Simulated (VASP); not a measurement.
# LuSe (Fm-3m) in VASP: a series of runs, part 2 of 2

VASP 6.6.1. Earlier steps stand in the parts before.

### Step 4. Single point, PBEsol, non-collinear spin, zero start, spin-orbit coupling

Contents of INCAR:

```
SYSTEM = LuSe
PREC = Accurate
ENCUT = 520
EDIFF = 1E-6
ISMEAR = -1
SIGMA = 0.08
LREAL = .False.
LASPH = .True.
NELM = 150
ALGO = Normal
ISIF = 2
LWAVE = .False.
LCHARG = .False.
MAGMOM = 0 0 0 0 0 0
LORBIT = 11
LSORBIT = .True.
GGA_COMPAT = .False.
LORBMOM = .True.
GGA = PS
NBANDS = 43
```

Contents of KPOINTS:

```
Automatic mesh
0
Gamma
  12 12 12
  0 0 0
```

Contents of POSCAR:

```
LuSe
1.0
    0.0000000000      2.7760669298      2.7760669298
    2.7760669298      0.0000000000      2.7760669298
    2.7760669298      2.7760669298      0.0000000000
Lu Se
1 1
Direct
    0.0000000000      0.0000000000      0.0000000000
    0.5000000000      0.5000000000      0.5000000000
```

Potentials or basis: VASP PAW PBE potentials, release 64 (Lu, Se).

Run with:

```sh
> cat potpaw_PBE.64/Lu/POTCAR potpaw_PBE.64/Se/POTCAR > POTCAR
> mpirun -np 1 vasp_ncl > vasp.out
```

OUTCAR:

```text
SYSTEM = LuSe
   PREC = Accurate
   ENCUT = 520
   EDIFF = 1E-6
   ISMEAR = -1
   LREAL = .False.
   LASPH = .True.
   NELM = 150
   ISIF = 2
   LORBIT = 11
   LSORBIT = .True.
   GGA = PS

 ion  position               nearest neighbor table
   1  0.000  0.000  0.000-   2 2.78   2 2.78   2 2.78   2 2.78   2 2.78   2 2.78
   2  0.500  0.500  0.500-   1 2.78   1 2.78   1 2.78   1 2.78   1 2.78   1 2.78

  LATTYP: Found a face centered cubic cell.
 ALAT       =     5.5521338596

  Lattice vectors:

 A1 = (   0.0000000000,   2.7760669298,   2.7760669298)
 A2 = (   2.7760669298,   0.0000000000,   2.7760669298)
 A3 = (   2.7760669298,   2.7760669298,   0.0000000000)

Analysis of symmetry for initial positions (statically):
=====================================================================
 Subroutine PRICEL returns:
 Original cell was already a primitive cell.

 Routine SETGRP: Setting up the symmetry group for a
 face centered cubic supercell.

 Subroutine GETGRP returns: Found 48 space group operations
 (whereof 48 operations were pure point group operations)
 out of a pool of 48 trial point group operations.

The static configuration has the point symmetry O_h .

Analysis of symmetry for dynamics (positions and initial velocities):
=====================================================================
 Subroutine PRICEL returns:
 Original cell was already a primitive cell.

 Routine SETGRP: Setting up the symmetry group for a
 face centered cubic supercell.

[... 1323 lines left out ...]
            0.000   0.000  -0.000  -0.000

 orbital moment (y)

 # of ion     p       d       f       tot
 ------------------------------------------------
  1         0.000   0.000   0.000   0.000
  2         0.000  -0.000   0.000  -0.000
 ------------------------------------------------
            0.000   0.000   0.000   0.000

 orbital moment (z)

 # of ion     p       d       f       tot
 ------------------------------------------------
  1         0.000   0.000   0.000   0.000
  2         0.000   0.000   0.000   0.000
 ------------------------------------------------
            0.000   0.000   0.000   0.000

 Spin-Orbit-Coupling matrix elements

 Ion:    1  E_soc:     -1.4233677
 l=   1
     0.0000000    -0.2268563    -0.2268563
    -0.2268563     0.0000000    -0.2268563
    -0.2268563    -0.2268563     0.0000000
 l=   2
     0.0000000    -0.0011030     0.0000000    -0.0011030    -0.0034292
    -0.0011030     0.0000000    -0.0025719    -0.0011030    -0.0008573
     0.0000000    -0.0025719     0.0000000    -0.0025719     0.0000000
    -0.0011030    -0.0011030    -0.0025719     0.0000000    -0.0008573
    -0.0034292    -0.0008573     0.0000000    -0.0008573     0.0000000
 l=   3
     0.0000000    -0.0005994     0.0000000     0.0000000     0.0000000    -0.0006358    -0.0038244
    -0.0005994     0.0000000    -0.0009990     0.0000000    -0.0009990    -0.0015985    -0.0005994
     0.0000000    -0.0009990     0.0000000    -0.0025589    -0.0004166    -0.0010462     0.0000000
     0.0000000     0.0000000    -0.0025589     0.0000000    -0.0025589     0.0000000     0.0000000
     0.0000000    -0.0009990    -0.0004166    -0.0025589     0.0000000    -0.0010462     0.0000000
    -0.0006358    -0.0015985    -0.0010462     0.0000000    -0.0010462     0.0000000    -0.0006358
    -0.0038244    -0.0005994     0.0000000     0.0000000     0.0000000    -0.0006358     0.0000000

 Ion:    2  E_soc:     -0.0391042
 l=   1
     0.0000000    -0.0065397    -0.0065397
    -0.0065397     0.0000000    -0.0065397
    -0.0065397    -0.0065397     0.0000000
 l=   2
     0.0000000    -0.0000114     0.0000000    -0.0000114     0.0000337
    -0.0000114     0.0000000     0.0000253    -0.0000114     0.0000084
     0.0000000     0.0000253     0.0000000     0.0000253     0.0000000
    -0.0000114    -0.0000114     0.0000253     0.0000000     0.0000084
     0.0000337     0.0000084     0.0000000     0.0000084     0.0000000
 l=   3
     0.0000000     0.0000000     0.0000000     0.0000000     0.0000000     0.0000000     0.0000000
     0.0000000     0.0000000     0.0000000     0.0000000     0.0000000     0.0000000     0.0000000
     0.0000000     0.0000000     0.0000000     0.0000000     0.0000000     0.0000000     0.0000000
     0.0000000     0.0000000     0.0000000     0.0000000     0.0000000     0.0000000     0.0000000
     0.0000000     0.0000000     0.0000000     0.0000000     0.0000000     0.0000000     0.0000000
     0.0000000     0.0000000     0.0000000     0.0000000     0.0000000     0.0000000     0.0000000
     0.0000000     0.0000000     0.0000000     0.0000000     0.0000000     0.0000000     0.0000000

 total charge

# of ion       s       p       d       f       tot
--------------------------------------------------
    1        2.200   6.073   1.019  14.014  23.305
    2        1.428   2.489   0.059   0.000   3.976
--------------------------------------------------
tot          3.628   8.562   1.078  14.014  27.281

 magnetization (x)

# of ion       s       p       d       f       tot
--------------------------------------------------
    1        0.000  -0.000   0.000  -0.000   0.000
    2       -0.000   0.000   0.000   0.000   0.000
--------------------------------------------------
tot          0.000   0.000   0.000  -0.000   0.000

 magnetization (y)

# of ion       s       p       d       f       tot
--------------------------------------------------
    1       -0.000   0.000   0.000  -0.000  -0.000
    2       -0.000   0.000   0.000   0.000   0.000
--------------------------------------------------
tot         -0.000   0.000   0.000  -0.000   0.000

 magnetization (z)

# of ion       s       p       d       f       tot
--------------------------------------------------
    1        0.000   0.000   0.000  -0.000   0.000
    2        0.000  -0.000   0.000   0.000  -0.000
--------------------------------------------------
tot          0.000  -0.000   0.000  -0.000  -0.000
```

stdout:

```text
POSCAR found type information on POSCAR LuSe
 POSCAR found :  2 types and       2 ions
 scaLAPACK will be used
 -----------------------------------------------------------------------------
|                                                                             |
|                                                                             |
|     You enforced a specific xc type in the INCAR file but a different       |
|     I HOPE YOU KNOW WHAT YOU ARE DOING!                                     |
|                                                                             |
 -----------------------------------------------------------------------------

 LDA part: xc-table for (Slater+PW92), standard interpolation
 POSCAR, INCAR and KPOINTS ok, starting setup
 FFT: planning ... GRIDC
 FFT: planning ... GRID_SOFT
 FFT: planning ... GRID
 WAVECAR not read
 entering main loop
```

Wall time 6.8 min (1 thread of Intel Xeon Platinum 8259CL at 2.50GHz (Skylake/Cascade Lake), shared host); peak memory 0.41 GiB.

What came out:

```
Free energy                                           : -12.7806 eV
Pressure                                              : 0.4 GPa
Net moment                                            : 0.00 μB per cell
Valence electrons inside the program's atomic spheres : Lu 23.30; Se 3.98
```

Moments on the atoms (μB; x, y, z):
```
Lu  0.00 0.00 0.00
Se  0.00 0.00 0.00
```

Caveat: the PAW data sets were made with another functional, which shifts forces and pressure a little.

### Step 5. Overview

| spin | k mesh | gap on the mesh (eV) | pressure (GPa) |
| --- | --- | --- | --- |
| off | 12 × 12 × 12 | none | 0.4 |
| off | 18 × 18 × 18 | none | 0.4 |
| non-collinear, zero start, SOC | 12 × 12 × 12 | - | 0.4 |

Alike in all rows: task single point; level PBEsol; potentials or basis VASP PAW PBE potentials, release 64 (Lu, Se); cell as given; cutoff (eV) 520; smearing fermi-dirac 0.08 eV.

Caveats: the PAW data sets were made with another functional, which shifts forces and pressure a little; spin-orbit coupling is left out, which moves the levels of the heavy elements (at least some runs); an odd number of electrons without spin polarisation forces a metal (at least some runs); a magnetic or distorted state may lie lower (at least some runs).

Total energies depend on the potentials used, so only differences within one code and one set of settings carry meaning.
